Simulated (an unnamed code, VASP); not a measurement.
**MnAu2 in two plane-wave programs**

One calculation is typed for both programs; each brings its own data sets and cutoff. How far apart do they land? The cell is taken from a series of VASP runs on this material, whose earlier steps may have relaxed, scaled or displaced it; both programs get it as it stands.

Main program and level: unnamed code; plane waves, with VASP 6.6.1 beside it; relaxation of cell and atoms at PBEsol and relaxation of cell and atoms at LDA.

### Step 1. Starting point

It takes space group I4/mmm (No. 139, tetragonal). Conventional cell: a = 3.337 Å, b = 3.337 Å, c = 8.607 Å, α = 90.00°, β = 90.00°, γ = 90.00°. Nearest to Au lie 5 Mn at 2.74 to 2.92 Å and 5 Au at 2.77 to 2.81 Å. Nearest to Mn lie 10 Au at 2.74 to 2.92 Å. Farther neighbours are not listed.

### Step 2. The unnamed code: relaxation of cell and atoms, PBEsol

The unnamed code runs on its default PAW (the set named soft_2) files.

The relaxed volume is the usual yardstick between codes: its relative difference is about their pressure difference at one cell divided by the bulk modulus.

Contents of input.yaml:

```yaml
crystal:
  lattice:
    - [-1.6686666194, 1.6686666194, 4.3035025456]
    - [1.6686666194, -1.6686666194, 4.3035025456]
    - [1.6686666194, 1.6686666194, -4.3035025456]
  atoms:
    - { symbol: Au, position: [0.3391269458, 0.3391269458, 0.0] }
    - { symbol: Au, position: [0.6608730542, 0.6608730542, 0.0] }
    - { symbol: Mn, position: [0.0, 0.0, 0.0], spin: 4.0 }
hamiltonian:
  xc: pbesol
  pseudopotentials: { kind: paw }
magnetization:
  spin_polarized: true
kpoints:
  mp_grid: { grid: [14, 14, 14] }
scf:
  occupations: { method: methfessel_paxton, width: 0.15 }
relax:
  f_tol: 0.01
  max_steps: 60
  cell: { stress_tol: 0.05 }
output:
  forces: true
  stress: true
```

Launch:

```bash
$ dft run input.yaml --threads 4 --pin off --max-ram 9216MiB --backend cpu --events-out ev --progress --plain --runs-dir out
```

Numbers of over 12 decimals in the logs are rounded to 6 here.

What it wrote:

```text
basis.fft_grid_basis auto: the FFT boxes are laid along the combinations [[1, 0, 1], [0, 1, 1], [0, 0, 1]] of the cell's own vectors, 3.337, 3.337 and 4.908 Å long. The dense box has 24×24×36 points. Along the cell's own vectors, as sized, it would have 36×36×36, 2.25 times as many. Of the 16 symmetry operations that the crystal satisfies within crystal.symmetry.tolerance (time reversal apart; of a slab, those that k [...]
Engine: dft, aarch64-unknown-linux-gnu
Pseudopotentials: kind: paw
Pseudopotential: Au, paw, valence charge 19, recommended cutoff 420 eV (normal), Au.paw
Pseudopotential: Mn, paw, valence charge 15, recommended cutoff 420 eV (normal), Mn.paw
Functional definition: PBEsol
  exchange = pbesol_x
  correlation = pbesol_c
Crystal: 3 atoms, lattice volume = 47.932 Å³
Basis set: ecut = 420 eV, 931 PW (Γ), FFT grids on a1+a3, a2+a3, a3, exchange–correlation on 48×48×72 points (8 copies of the dense FFT grid, shifted against one another)
Bands: 35, of which v1, the nominal top of the filled ones, is band 27 counted from 1 (26 counted from 0)
Symmetry: 16 space group operations
Space group: I4/mmm (ITA 139), of the structure as read, at distance tolerance 3.6e-5 Å
Magnetic group: BNS 139.531 (UNI 1191), of the structure as read, at distance tolerance 3.6e-5 Å
k-points: 244 of 2744
Non-local potential: Au, projectors of the file, l = 0: 3, l = 1: 2, l = 2: 2, l = 3: 1
Non-local potential: Mn, projectors of the file, l = 0: 3, l = 1: 2, l = 2: 3, l = 3: 1
PAW form: soft (Blöchl's): semilocal exchange-correlation on the pseudo side does not see the compensation charge
PAW frozen core: Au, regenerated for the run's functional, and the local potential with it (the file was generated under x = pbe(κ = 0.804, μ = 0.219515), c = pbe(β = 0.066725))
PAW frozen core: Mn, regenerated for the run's functional, and the local potential with it (the file was generated under x = pbe(κ = 0.804, μ = 0.219515), c = pbe(β = 0.066725))
PAW one-centre angular grid: Au, 590 points (default); XC on 64 Gauss nodes
PAW one-centre angular grid: Mn, 590 points (default); XC on 64 Gauss nodes
Initial density: superposition of atomic densities (chi_scale 0.1, normalization cell, long waves kept (reshape's long-wave potential 0.00 eV rms))
Starting moments: Σ|m| = 4 μB on 1 of 3 sites
Initial wavefunctions: pseudopotential atomic-orbital guess
Functional: x = pbesol(κ = 0.804, μ = 0.123457), c = pbesol(β = 0.046)
SCF iter   1: F=—  HF=-29887.065480 eV  |F-HF|=—  |Δ(HF+E_count)|=         —  Δρ=1.12e-1 (↑9.99e-2 ↓1.12e-1)  dr2=3.41e1  dr2_m=6.37e-2  M=3.715 μB ∫|m|=3.876 μB  β_m=0.30  ethr=3.10e-3  ⟨swp⟩=5.1  Hψ=57304  notcnv=0  defer=60
Mixer restart at iter 1: flushing history
preconditioner: auto → Kerker (q_TF=auto, 2.774 Å⁻¹)  [metal: Δε(μ)=0.011 eV  Ē_g=9.192 eV  σ=0.150 eV  W_gap=0.04  n_scr=14 (ndim 8)  ℏωp=28.9 eV  f_vac=0.000  D(μ)=1.63/eV (n_scr^D=10)]
spin=Collinear: Kerker preconditioning applied to the charge; magnetization (m = ρ↑ − ρ↓) channel mixes plain (no charge-response kernel on spin).
SCF iter   2: F=—  HF=-29884.851808 eV  |F-HF|=—  |Δ(HF+E_count)|=    2.21e0  Δρ=5.67e-2 (↑4.60e-2 ↓5.67e-2)  dr2=9.85e0  dr2_m=2.16e-2  M=3.801 μB ∫|m|=3.982 μB  β_m=0.43  ethr=3.10e-3  ⟨swp⟩=3.0  Hψ=34827  notcnv=0  defer=1279
SCF iter   3: F=—  HF=-29883.304369 eV  |F-HF|=—  |Δ(HF+E_count)|=    1.55e0  Δρ=1.52e-2 (↑1.52e-2 ↓1.52e-2)  dr2=1.08e0  dr2_m=2.44e-3  M=3.846 μB ∫|m|=4.060 μB  β_m=0.53  ethr=3.10e-3  ⟨swp⟩=2.8  Hψ=30832  notcnv=0  defer=1267
SCF iter   4: F=—  HF=-29883.059919 eV  |F-HF|=—  |Δ(HF+E_count)|=   2.44e-1  Δρ=9.99e-3 (↑9.08e-3 ↓9.99e-3)  dr2=1.31e-1  dr2_m=1.51e-3  M=3.879 μB ∫|m|=4.112 μB  β_m=0.68  ethr=2.03e-3  ⟨swp⟩=2.1  Hψ=23181  notcnv=0  defer=1272
SCF iter   5: F=—  HF=-29883.116019 eV  |F-HF|=—  |Δ(HF+E_count)|=         —  Δρ=9.08e-3 (↑2.08e-3 ↓9.08e-3)  dr2=4.18e-2  dr2_m=9.27e-3  M=3.944 μB ∫|m|=4.188 μB  β_m=0.68  ethr=2.47e-4  ⟨swp⟩=2.6  Hψ=34849  notcnv=0  defer=1287
Mixer restart at iter 5: flushing history
SCF iter   6: F=—  HF=-29883.128660 eV  |F-HF|=—  |Δ(HF+E_count)|=   1.26e-2  Δρ=3.66e-3 (↑3.59e-3 ↓3.66e-3)  dr2=2.76e-3  dr2_m=5.05e-3  M=3.957 μB ∫|m|=4.202 μB  β_m=0.84  ethr=7.88e-5  ⟨swp⟩=2.0  Hψ=25088  notcnv=0  defer=1287
SCF iter   7: F=—  HF=-29883.127978 eV  |F-HF|=—  |Δ(HF+E_count)|=   6.82e-4  Δρ=1.78e-3 (↑1.78e-3 ↓1.45e-3)  dr2=5.19e-3  dr2_m=2.29e-5  M=3.956 μB ∫|m|=4.201 μB  β_m=0.76  ethr=5.21e-6  ⟨swp⟩=2.0  Hψ=29525  notcnv=0  defer=1276
SCF iter   8: F=—  HF=-29883.126749 eV  |F-HF|=—  |Δ(HF+E_count)|=   1.23e-3  Δρ=7.60e-4 (↑7.60e-4 ↓5.26e-4)  dr2=4.20e-4  dr2_m=9.52e-6  M=3.959 μB ∫|m|=4.206 μB  β_m=0.88  ethr=5.21e-6  ⟨swp⟩=2.0  Hψ=30337  notcnv=0  defer=1276
SCF iter   9: F=—  HF=-29883.126917 eV  |F-HF|=—  |Δ(HF+E_count)|=   1.68e-4  Δρ=2.51e-4 (↑2.51e-4 ↓1.97e-4)  dr2=8.33e-5  dr2_m=6.87e-7  M=3.958 μB ∫|m|=4.205 μB  β_m=0.94  ethr=7.93e-7  ⟨swp⟩=1.8  Hψ=22441  notcnv=0  defer=1276
SCF iter  10: F=—  HF=-29883.121373 eV  |F-HF|=—  |Δ(HF+E_count)|=         —  Δρ=1.53e-4 (↑9.88e-5 ↓1.53e-4)  dr2=6.12e-6  dr2_m=6.16e-6  M=3.960 μB ∫|m|=4.207 μB  β_m=0.94  ethr=1.57e-7  ⟨swp⟩=2.0  Hψ=23845  notcnv=0  defer=1276
Mixer restart at iter 10: flushing history
iteration 10: the input's own smearing fills from here on; a Gaussian of 0.15 eV has filled iterations ahead of it
SCF iter  11: F=—  HF=-29883.121374 eV  |F-HF|=—  |Δ(HF+E_count)|=   1.21e-6  S|Δr|=    0.00e0  Δρ=8.17e-5 (↑8.17e-5 ↓2.48e-5)  dr2=3.80e-6  dr2_m=6.77e-7  M=3.960 μB ∫|m|=4.207 μB  β_m=0.97  ethr=1.15e-8  ⟨swp⟩=2.0  Hψ=23298  notcnv=0  defer=1276
SCF iter  12: F=—  HF=-29883.121376 eV  |F-HF|=—  |Δ(HF+E_count)|=   1.21e-6  S|Δr|=    0.00e0  Δρ=8.08e-5 (↑8.08e-5 ↓7.06e-5)  dr2=9.78e-6  dr2_m=5.46e-8  M=3.960 μB ∫|m|=4.207 μB  β_m=0.72  ethr=7.16e-9  ⟨swp⟩=2.0  Hψ=27801  notcnv=0  defer=1276
SCF iter  13: F=—  HF=-29883.121374 eV  |F-HF|=—  |Δ(HF+E_count)|=   1.71e-6  S|Δr|=    0.00e0  Δρ=9.37e-6 (↑9.37e-6 ↓4.90e-6)  dr2=1.01e-7  dr2_m=4.70e-9  M=3.960 μB ∫|m|=4.207 μB  β_m=0.75  ethr=1.89e-10  ⟨swp⟩=3.0  Hψ=67202  notcnv=0
SCF iter  14: F=-29883.121374 eV  HF=-29883.121374 eV  |F-HF|=1.10e-8  |Δ(HF+E_count)|=   1.30e-8  S|Δr|=    0.00e0  Δρ=2.57e-6 (↑2.14e-6 ↓2.57e-6)  dr2=1.66e-8  dr2_m=1.25e-10  M=3.960 μB ∫|m|=4.207 μB  ethr=1.89e-10  ⟨swp⟩=3.0  Hψ=43945  notcnv=0
SCF 1 converged in 14 iterations: F = -29883.121374 eV  dr2 = 1.66e-8
  greatest PAW one-centre occupation: 1.002 electrons in one spin orbital (limit 2), on the Mn atom at site 2 (counted from 0), in its partial waves of l = 1
relax step   1: F+E_penalty+E_count = -29883.12137384 eV  Δ(F+E_penalty+E_count) = +0.000e0 eV  max|allowed force component| = 2.455e-3 eV/Å  Δτ_max = 0.0000 Å  P = +0.263 GPa  Ω = 47.932 Å³  (14 SCF iters, dr2 threshold 1.00e-7 eV, accepted)
[...]
relax step   2: F+E_penalty+E_count = -29883.12130205 eV  Δ(F+E_penalty+E_count) = +7.178e-5 eV  max|allowed force component| = 1.290e-2 eV/Å  Δτ_max = 0.0008 Å  P = -0.275 GPa  Ω = 48.102 Å³  energy of the carried Pulay correction = -5.748e-5 eV  (6 SCF iters, dr2 threshold 1.97e-7 eV, rejected (line search))
[...]
relax step   3: F+E_penalty+E_count = -29883.12141809 eV  Δ(F+E_penalty+E_count) = -4.425e-5 eV  max|allowed force component| = 1.558e-3 eV/Å  Δτ_max = 0.0001 Å  P = +0.011 GPa  Ω = 48.011 Å³  energy of the carried Pulay correction = -2.661e-5 eV  (9 SCF iters, accepted)
[...]
relax step   4: F+E_penalty+E_count = -29883.12144438 eV  Δ(F+E_penalty+E_count) = -2.629e-5 eV  max|allowed force component| = 1.560e-3 eV/Å  Δτ_max = 0.0000 Å  P = +0.011 GPa  Ω = 48.011 Å³  stress off target by 1.94e-2 GPa  SCF on the basis re-selected at this cell (its energy is not comparable with the rows above)  (4 SCF iters)
basis re-selected at this cell: Δ(F+E_penalty+E_count) = -2.629e-5 eV, ΔP = -0.000 GPa vs the last step (what re-selecting the basis moved, of the pressure what is left beyond the Pulay correction that the steps carried, after the strain that the cell walked since its last selection, with what the two solves' SCF thresholds leave and, on support functions, any second-order correction that the steps lacked; it is no m [...]
SCF converged after 4 iterations
Stability not checked: this state was not tested for a lower state beside it, because cold or Methfessel-Paxton smearing, or corrected tetrahedra, fill the levels in a way that the test cannot read (fill_not_monotonic; see scf.lower_state_search)
Magnetization: 3.9627 μB (28.4814 up, 24.5186 down)
Absolute magnetization: 4.2138 μB (∫|ρ↑−ρ↓|, with the PAW one-centre terms)
Spin contamination: 0.1724 ħ² per cell (⟨S²⟩ above its minimum at these occupations)
Per-site moments (μB) at R_I (Å): [(0.061720, 1.129256), (0.061720, 1.129256), (3.791838, 1.129256)]
Free energy (F): -29883.121444 eV
Harris-Foulkes:  -29883.121444 eV  (|F-HF|=1.09e-11)
Internal energy: -29883.120969 eV  (E = F + TS)
E sigma→0 (E₀):  -29883.121325 eV
Entropy (-TS):   -0.000476 eV (-0.159 meV/atom)
Fermi energy:    19.277482 eV
--- Per-component energies (eV) ---
  E_band       = -655.437948
  E_kinetic    = 1510.924205
  E_local      = -5271.229229  (includes V_loc(G=0)·N_el)
  E_nonlocal   = 401.821128
  E_hartree    = 2213.162091
  E_xc         = -565.900602
  E_vxc        = -694.119530  (∫ρ·V_xc dr)
  E_paw        = -20404.485922  (= ΣΔE_a)
  E_vpaw       = -1029.161151  (= ΣTr[D̂ρ^β])
  E_aug_tail   = 0.002747  (compensation charges beyond the density's cutoff)
  E_ewald      = -7768.203994
  E_core_change = 0.788608  (= ΣΔE_core)
  E_smearing   = -0.000476  (= −TS)
  E_closure    = -0.000000  (closes the sum)
  Σ components = -29883.121444   (vs F -29883.121444, Δ=0.00e0)
--- Forces (eV/Å), atoms counted from 1 ---
  atom   1  Au     0.00000000     0.00000000    -0.00156024
  atom   2  Au    -0.00000000    -0.00000000     0.00156024
  atom   3  Mn    -0.00000000     0.00000000     0.00000000
  max |Σ_I F_I| component: 8.67e-19 eV/Å
--- Stress (GPa, compression-positive) ---
        0.019385       0.000000       0.000000
        0.000000       0.019385       0.000000
        0.000000       0.000000      -0.005316
  P = ⅓ Tr σ = 0.0112 GPa (0.112 kbar)
--- Relaxed structure (3 steps of the walk, 2 accepted, 1 SCFs on fresh bases) ---
  F+E_penalty+E_count = -29883.12144438 eV   max|allowed force component| = 1.560e-3 eV/Å   (the final SCF, on the basis selected at the relaxed cell)
  cell:  # Å, volume = 48.0105 Å³
    - [-1.669812, 1.669812, 4.304687]
    - [1.669812, -1.669812, 4.304687]
    - [1.669812, 1.669812, -4.304687]
  atoms:
    - { symbol: Au, position: [0.339144, 0.339144, 0] }
    - { symbol: Au, position: [0.660856, 0.660856, 0] }
    - { symbol: Mn, position: [0, 0, 0] }
```

Run time: 44 s. Hardware: 4 threads of Arm Neoverse V1, shared host; peak memory 0.81 GiB.

(Part 1 of 2 ends here.)

[Lines on the potential files, build, host, timing and source positions are cut from VASP's logs without a mark.]

[Logs are printed without paths, hosts, clocks, repeated set-up lines and the standing remarks that a program may print on its own settings, such as how far it seeks lower states.]

[Hosts, paths, dates, database ids (printed as entryN), source tags and the programs' standing remarks are cut or masked in the printed files.]
